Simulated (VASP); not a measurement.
# NiPtF6 (R-3) in VASP: single point with r2SCAN+U

Aim: the single point of NiPtF6 with r2SCAN+U.

All numbers are computed with VASP 6.6.1; they aren't measurements. Logs are shortened: lines on timing, memory, paths and dates and some standing lists are left out, and cuts for length are marked.

**1. The cell of the first run**

The structure is trigonal, space group R-3 (No. 148). Conventional cell: a = 5.006 Å, b = 5.006 Å, c = 13.891 Å, α = 90.00°, β = 90.00°, γ = 120.00°. Ni (site symmetry -3) has 6 F at 1.99 Å within 2.6 Å. Within 2.6 Å of F (site symmetry 1) lie 1 Pt at 1.93 Å and 1 Ni at 1.99 Å. Within 2.6 Å of Pt (site symmetry -3) lie 6 F at 1.93 Å.

**2. Single point, r2SCAN+U, collinear spin, ferromagnetic start**

POSCAR

```
NiPtF6
1.0
    2.5030307400      1.4451270800      4.6303530100
   -2.5030307400      1.4451270800      4.6303530100
    0.0000000000     -2.8902541600      4.6303530100
Ni F Pt
1 6 1
Direct
    0.5000000000      0.5000000000      0.5000000000
    0.2420000000      0.6270000000      0.8820000000
    0.8820000000      0.2420000000      0.6270000000
    0.6270000000      0.8820000000      0.2420000000
    0.7580000000      0.3730000000      0.1180000000
    0.1180000000      0.7580000000      0.3730000000
    0.3730000000      0.1180000000      0.7580000000
    0.0000000000      0.0000000000      0.0000000000
```

INCAR.step1

```
PREC     = Accurate       # precision mode
ENCUT    = 520            # plane-wave cutoff, eV
ISMEAR   = -1             # smearing method
SIGMA    = 0.1            # smearing width, eV
LREAL    = False          # projectors in reciprocal space
LASPH    = True           # aspherical terms in the spheres
NELM     = 150            # most SCF steps
ISPIN    = 2              # spin polarisation
MAGMOM   = 1.94 0.02 0.02 0.02 0.02 0.02 0.02 0.03 # initial moments
LMAXMIX  = 4              # l up to which the mixer works
LDAU     = True           # DFT+U
LDAUTYPE = 2            
LDAUL    = 2 -1 -1        # shell
LDAUU    = 4.07 0 0       # U, eV
LDAUJ    = 0 0 0        
NBANDS   = 45             # bands
GGA      = PE             # functional
ALGO     = Normal         # electronic algorithm
EDIFF    = 1E-4           # SCF threshold, eV
LWAVE    = True           # write WAVECAR
LCHARG   = False          # write CHGCAR
```

INCAR.step2

```
PREC     = Accurate       # precision mode
ENCUT    = 520            # plane-wave cutoff, eV
EDIFF    = 1E-7           # SCF threshold, eV
ISMEAR   = -1             # smearing method
SIGMA    = 0.1            # smearing width, eV
LREAL    = False          # projectors in reciprocal space
LASPH    = True           # aspherical terms in the spheres
NELM     = 150            # most SCF steps
ALGO     = Normal         # electronic algorithm
ISIF     = 2              # what is computed and relaxed
LWAVE    = False          # write WAVECAR
LCHARG   = False          # write CHGCAR
ISPIN    = 2              # spin polarisation
MAGMOM   = 1.94 0.02 0.02 0.02 0.02 0.02 0.02 0.03 # initial moments
LORBIT   = 11             # projections on sites
LMAXMIX  = 4              # l up to which the mixer works
LDAU     = True           # DFT+U
LDAUTYPE = 2            
LDAUL    = 2 -1 -1        # shell
LDAUU    = 4.07 0 0       # U, eV
LDAUJ    = 0 0 0        
LDAUPRINT= 1            
METAGGA  = R2SCAN         # meta-GGA
LMIXTAU  = True         
NBANDS   = 45             # bands
ISTART   = 1
```

KPOINTS

```
regular mesh
0
Gamma
  4 4 4
```

Potentials or basis: VASP PAW PBE potentials, release 64 (Ni, F, Pt).

Run with:

```console
$ cat potpaw_PBE.64/Ni/POTCAR potpaw_PBE.64/F/POTCAR potpaw_PBE.64/Pt/POTCAR > POTCAR
$ cp INCAR.step1 INCAR
$ mpirun -np 1 vasp_std > vasp.out
$ cp INCAR.step2 INCAR
$ mpirun -np 1 vasp_std > vasp.out
```

OUTCAR:

```text
PREC = Accurate
   ENCUT = 520
   EDIFF = 1E-7
   ISMEAR = -1
   LREAL = False
   LASPH = True
   NELM = 150
   ISIF = 2
   ISPIN = 2
   LORBIT = 11
   METAGGA = R2SCAN
   ISTART = 1

 ion  position               nearest neighbor table
   1  0.500  0.500  0.500-   3 1.99   6 1.99   5 1.99   2 1.99   4 1.99   7 1.99
   2  0.242  0.627  0.882-   8 1.93   1 1.99
   3  0.882  0.242  0.627-   8 1.93   1 1.99
   4  0.627  0.882  0.242-   8 1.93   1 1.99
   5  0.758  0.373  0.118-   8 1.93   1 1.99
   6  0.118  0.758  0.373-   8 1.93   1 1.99
   7  0.373  0.118  0.758-   8 1.93   1 1.99
   8  0.000  0.000  0.000-   2 1.93   5 1.93   3 1.93   6 1.93   4 1.93   7 1.93

  LATTYP: Found a trigonal (rhomboedric) cell.
 ALAT       =     5.4583627728
 COS(alpha) =     0.5794300944

  Lattice vectors:

 A1 = (   2.5030307400,   1.4451270800,   4.6303530100)
 A2 = (  -2.5030307400,   1.4451270800,   4.6303530100)
 A3 = (   0.0000000000,  -2.8902541600,   4.6303530100)

Analysis of symmetry for initial positions (statically):
=====================================================================
 Subroutine PRICEL returns:
 Original cell was already a primitive cell.

 Routine SETGRP: Setting up the symmetry group for a
 trigonal (rhombohedral) supercell.

 Subroutine GETGRP returns: Found  6 space group operations
 (whereof  6 operations were pure point group operations)
 out of a pool of 12 trial point group operations.

The static configuration has the point symmetry S_6 .

Analysis of symmetry for dynamics (positions and initial velocities):
=====================================================================
 Subroutine PRICEL returns:
 Original cell was already a primitive cell.

 Routine SETGRP: Setting up the symmetry group for a
 trigonal (rhombohedral) supercell.

 Subroutine GETGRP returns: Found  6 space group operations
 (whereof  6 operations were pure point group operations)
 out of a pool of 12 trial point group operations.

The dynamic configuration has the point symmetry S_6 .

Analysis of structural, dynamic, and magnetic symmetry:
=====================================================================
 Subroutine PRICEL returns:
 Original cell was already a primitive cell.

 Routine SETGRP: Setting up the symmetry group for a
 trigonal (rhombohedral) supercell.

 Subroutine GETGRP returns: Found  6 space group operations
 (whereof  6 operations were pure point group operations)
 out of a pool of 12 trial point group operations.

The overall configuration has the point symmetry S_6 .

 Subroutine INISYM returns: Found  6 space group operations
 (whereof  6 operations are pure point group operations),
 and found     1 'primitive' translations

----------------------------------------------------------------------------------------

                                     Primitive cell

  volume of cell :     100.4934

  direct lattice vectors                    reciprocal lattice vectors
     2.503030740  1.445127080  4.630353010     0.199757834  0.115330111  0.071988752
    -2.503030740  1.445127080  4.630353010    -0.199757834  0.115330111  0.071988752
     0.000000000 -2.890254160  4.630353010     0.000000000 -0.230660222  0.071988752

  length of vectors
     5.458362773  5.458362773  5.458364050     0.241633208  0.241633208  0.241633024

  position of ions in fractional coordinates (direct lattice)
     0.500000000  0.500000000  0.500000000
     0.242000000  0.627000000  0.882000000
     0.882000000  0.242000000  0.627000000
     0.627000000  0.882000000  0.242000000
     0.758000000  0.373000000  0.118000000
[... 95 lines left out ...]
     AMIX_MAG =   1.60;   BMIX_MAG =  1.00
  volume/ion in A,a.u.               =      12.56        84.77
  Fermi-wavevector in a.u.,A,eV,Ry     =   1.393669  2.633652 26.426764  1.942312
  Thomas-Fermi vector in A             =   2.517292
   LORBIT       =     11    0 simple, 1 ext, 2 COOP (PROOUT), +10 PAW based schemes
 LDA+U is selected, type is set to LDAUTYPE =  2
   angular momentum for each species LDAUL =     2   -1   -1
   U (eV)           for each species LDAUU =   4.1  0.0  0.0
   J (eV)           for each species LDAUJ =   0.0  0.0  0.0
   METAGGA = R2SCAN    functional components
   LHFCALC =     F    Hartree Fock is set to
   AEXX    =    0.0000 exact exchange contribution
   IVDW    =     0    specifies the selected vdW correction
   LEPSILON=     F    determine dielectric tensor
   LRPA    =     F    only Hartree local field effects (RPA)
 spin polarized calculation
  energy-cutoff  :      520.00
  volume of cell :      100.49
 maximum number of plane-waves:      2724
 NGX is ok and might be reduce to    42
   NGX = 21   NGY = 21   NGZ = 21

atom =   1  type =  1  l = 2

 onsite density matrix

spin component  1

  0.9944 -0.0164 -0.0000 -0.0123 -0.0000
 -0.0164  1.0110 -0.0000  0.0000 -0.0123
 -0.0000 -0.0000  0.9839  0.0000  0.0000
 -0.0123  0.0000  0.0000  1.0110  0.0164
 -0.0000 -0.0123  0.0000  0.0164  0.9944

spin component  2

  0.6935  0.3225 -0.0000  0.2530  0.0000
  0.3225  0.3873  0.0000 -0.0000  0.2530
 -0.0000  0.0000  0.9827 -0.0000  0.0000
  0.2530 -0.0000 -0.0000  0.3873 -0.3225
  0.0000  0.2530  0.0000 -0.3225  0.6935

 occupancies and eigenvectors

  o =  0.1028  v =  0.0000  0.0000  0.0000  0.0000  0.0000  0.3519  0.0000  0.0000 -0.8215 -0.4486      0.0000  0.0000  0.0000  0.0000  0.0000  0.0000  0.0000  0.0000  0.0000  0.0000
  o =  0.1028  v =  0.0000  0.0000  0.0000  0.0000  0.0000  0.4486 -0.8215 -0.0000 -0.0000  0.3519      0.0000  0.0000  0.0000  0.0000  0.0000  0.0000  0.0000  0.0000  0.0000  0.0000
  o =  0.9780  v =  0.0000  0.0000  0.0000  0.0000  0.0000  0.5070 -0.0001  0.0002  0.5701 -0.6464      0.0000  0.0000  0.0000  0.0000  0.0000  0.0000  0.0000  0.0000  0.0000  0.0000
  o =  0.9780  v =  0.0000  0.0000  0.0000  0.0000  0.0000  0.6464  0.5701 -0.0001  0.0001  0.5070      0.0000  0.0000  0.0000  0.0000  0.0000  0.0000  0.0000  0.0000  0.0000  0.0000
  o =  0.9806  v =  0.4973 -0.0001  0.0003  0.5586 -0.6638  0.0000  0.0000  0.0000  0.0000  0.0000      0.0000  0.0000  0.0000  0.0000  0.0000  0.0000  0.0000  0.0000  0.0000  0.0000
  o =  0.9806  v =  0.6638  0.5586 -0.0002  0.0001  0.4973  0.0000  0.0000  0.0000  0.0000  0.0000      0.0000  0.0000  0.0000  0.0000  0.0000  0.0000  0.0000  0.0000  0.0000  0.0000
  o =  0.9827  v =  0.0000  0.0000  0.0000  0.0000  0.0000  0.0000  0.0001  1.0000 -0.0001  0.0002      0.0000  0.0000  0.0000  0.0000  0.0000  0.0000  0.0000  0.0000  0.0000  0.0000
  o =  0.9839  v = -0.0000 -0.0001 -1.0000  0.0002 -0.0003  0.0000  0.0000  0.0000  0.0000  0.0000      0.0000  0.0000  0.0000  0.0000  0.0000  0.0000  0.0000  0.0000  0.0000  0.0000
  o =  1.0247  v =  0.3350 -0.0000 -0.0000 -0.8294 -0.4470  0.0000  0.0000  0.0000  0.0000  0.0000      0.0000  0.0000  0.0000  0.0000  0.0000  0.0000  0.0000  0.0000  0.0000  0.0000
  o =  1.0247  v = -0.4470  0.8294 -0.0000 -0.0000 -0.3350  0.0000  0.0000  0.0000  0.0000  0.0000      0.0000  0.0000  0.0000  0.0000  0.0000  0.0000  0.0000  0.0000  0.0000  0.0000

 number of electron      61.9999992 magnetization       2.0000001

 Free energy of the ion-electron system (eV)
  ---------------------------------------------------
  ext. energy  EPLUGINS =         0.00000000
  ---------------------------------------------------
  free energy    TOTEN  =       -95.61441477 eV

  energy without entropy =      -95.61441310  energy(sigma->0) =      -95.61441394

 E-fermi :   1.4530     XC(G=0): -10.3986

 val. band max:        0.0515562244   @ k =   0.5000   0.5000   0.0000
 cond. band min:       2.7991172884   @ k =   0.5000   0.5000   0.0000
 fundamental gap:      2.7475610640
 Fermi energy:         1.4529553891

 spin component 1

 k-point     1 :       0.0000    0.0000    0.0000
  band No.  band energies     occupation
      1     -24.0753      1.00000
      2     -23.4782      1.00000
      3     -23.4782      1.00000
      4     -23.2894      1.00000
      5     -23.1813      1.00000
      6     -23.1813      1.00000
[... 633 lines left out ...]
     42      14.6083      0.00000
     43      15.6032      0.00000
 Fermi energy:         1.4529553891

 spin component 2

 k-point     1 :       0.0000    0.0000    0.0000
  band No.  band energies     occupation
      1     -24.0305      1.00000
      2     -23.3896      1.00000
      3     -23.3896      1.00000
      4     -23.2433      1.00000
      5     -23.1346      1.00000
      6     -23.1346      1.00000
[... 633 lines left out ...]
     42      14.7640      0.00000
     43      15.7156      0.00000
 [bands above 43 left out]

------------------------ aborting loop because EDIFF is reached ----------------------------------------

  FORCE on cell =-STRESS in cart. coord.  units (eV):
  Direction    XX          YY          ZZ          XY          YZ          ZX
  --------------------------------------------------------------------------------------
  -------------------------------------------------------------------------------------
  Total        1.8902305      1.8902348      1.0181682      0.0001533     -0.0000000      0.0000000
  in kB       30.1361511     30.1362182     16.2327661      0.0024438     -0.0000000      0.0000000
  external PRESSURE =      25.5017118 kB  Pullay stress =       0.0000000 kB

 VOLUME and BASIS-vectors are now :
 -----------------------------------------------------------------------------
  energy-cutoff  :      520.00
  volume of cell :      100.49
      direct lattice vectors                 reciprocal lattice vectors
     2.503030740  1.445127080  4.630353010     0.199757834  0.115330111  0.071988752
    -2.503030740  1.445127080  4.630353010    -0.199757834  0.115330111  0.071988752
     0.000000000 -2.890254160  4.630353010     0.000000000 -0.230660222  0.071988752

 POSITION                                       TOTAL-FORCE (eV/Angst)
 -----------------------------------------------------------------------------------
      0.00000      0.00000      6.94553        -0.000000      0.000000      0.000000
     -0.96367     -1.29339      8.10775         0.567895     -0.048751     -0.310401
      1.60194     -0.18787      8.10775        -0.241728      0.516188     -0.310401
     -0.63827      1.48126      8.10775        -0.326168     -0.467437     -0.310401
      0.96367      1.29339      5.78331        -0.567895      0.048751      0.310401
     -1.60194      0.18787      5.78331         0.241728     -0.516188      0.310401
      0.63827     -1.48126      5.78331         0.326168      0.467437      0.310401
      0.00000      0.00000      0.00000        -0.000000      0.000000      0.000000
 -----------------------------------------------------------------------------------
    total drift:                               -0.000000     -0.000000      0.000000

  FREE ENERGIE OF THE ION-ELECTRON SYSTEM (eV)
  ---------------------------------------------------
  free  energy   TOTEN  =       -95.6144147685 eV

  energy  without entropy=      -95.6144131023  energy(sigma->0) =      -95.61441394

 total charge

# of ion       s       p       d       tot
------------------------------------------
    1        0.274   0.369   8.116   8.759
    2        1.741   4.370   0.000   6.112
    3        1.741   4.370   0.000   6.112
    4        1.741   4.370   0.000   6.112
    5        1.741   4.370   0.000   6.112
    6        1.741   4.370   0.000   6.112
    7        1.741   4.370   0.000   6.112
    8        0.573   0.833   7.749   9.156
--------------------------------------------------
tot         11.295  27.425  15.865  54.586

 magnetization (x)

# of ion       s       p       d       tot
------------------------------------------
    1        0.008   0.006   1.849   1.863
    2        0.002   0.015   0.000   0.017
    3        0.002   0.015   0.000   0.017
    4        0.002   0.015   0.000   0.017
    5        0.002   0.015   0.000   0.017
    6        0.002   0.015   0.000   0.017
    7        0.002   0.015   0.000   0.017
    8        0.003   0.004   0.030   0.037
--------------------------------------------------
tot          0.024   0.099   1.879   2.003
```

Wall time 12 min (1 thread of Intel Xeon Platinum 8488C (Sapphire Rapids), shared host); peak memory 0.4 GiB.

Results:

- Free energy: -95.6144 eV
- Pressure: 2.6 GPa
- Largest force: 0.649 eV/Å
- Band gap on the k mesh: 2.75 eV, direct
- Net moment: 2.00 μB per cell
- Site moments: Ni +1.86; F +0.02; Pt +0.04 μB
- Valence electrons inside the program's atomic spheres: Ni 8.76; F 6.11; Pt 9.16

Forces in eV/Å, atoms in the order of the input:
```
Ni   0.000  0.000  0.000
F    0.568 -0.049 -0.310
F   -0.242  0.516 -0.310
F   -0.326 -0.467 -0.310
F   -0.568  0.049  0.310
F    0.242 -0.516  0.310
F    0.326  0.467  0.310
Pt   0.000  0.000  0.000
```

Levels at points of the mesh, in eV from the valence-band top:
Spin up:
```csv
k point,band 28,band 29,band 30,band 31,band 32,band 33,band 34,band 35,band 36,band 37
"(0.00, 0.00, 0.00)",-2.12,-2.12,-0.33,-0.17,-0.17,3.52,3.52,5.88,12.39,12.93
"(0.50, 0.00, 0.00)",-1.82,-1.71,-0.60,-0.42,-0.20,3.04,3.22,8.94,9.06,12.35
"(0.50, 0.50, 0.00)",-1.85,-1.74,-0.39,-0.28,0.00,2.75,3.51,9.25,10.52,11.44
"(0.50, 0.50, 0.50)",-1.80,-1.80,-0.32,-0.29,-0.29,3.09,3.09,8.37,8.69,13.26
```
Spin down:
| k point | band 28 | band 29 | band 30 | band 31 | band 32 | band 33 |
| --- | --- | --- | --- | --- | --- | --- |
| (0.00, 0.00, 0.00) | -0.39 | -0.39 | -0.23 | 2.94 | 2.94 | 5.63 |
| (0.50, 0.00, 0.00) | -0.57 | -0.39 | -0.17 | 3.10 | 3.28 | 5.13 |
| (0.50, 0.50, 0.00) | -0.39 | -0.36 | -0.04 | 2.79 | 2.93 | 5.01 |
| (0.50, 0.50, 0.50) | -0.30 | -0.25 | -0.25 | 3.15 | 3.15 | 5.15 |

Eigenvalues of the final occupation matrices:
| site | spin | trace | eigenvalues |
| --- | --- | --- | --- |
| site 1 d | 1 | 4.99 | 0.98 0.98 0.98 1.02 1.02 |
| site 1 d | 2 | 3.14 | 0.10 0.10 0.98 0.98 0.98 |

Caveat: the PAW data sets were made with another functional, which shifts forces and pressure a little; spin-orbit coupling is left out, which moves the levels of the heavy elements; a cell with one magnetic atom can't hold antiferromagnetic order, which such compounds often take. The state reached can hang on the start; a lower one may exist.
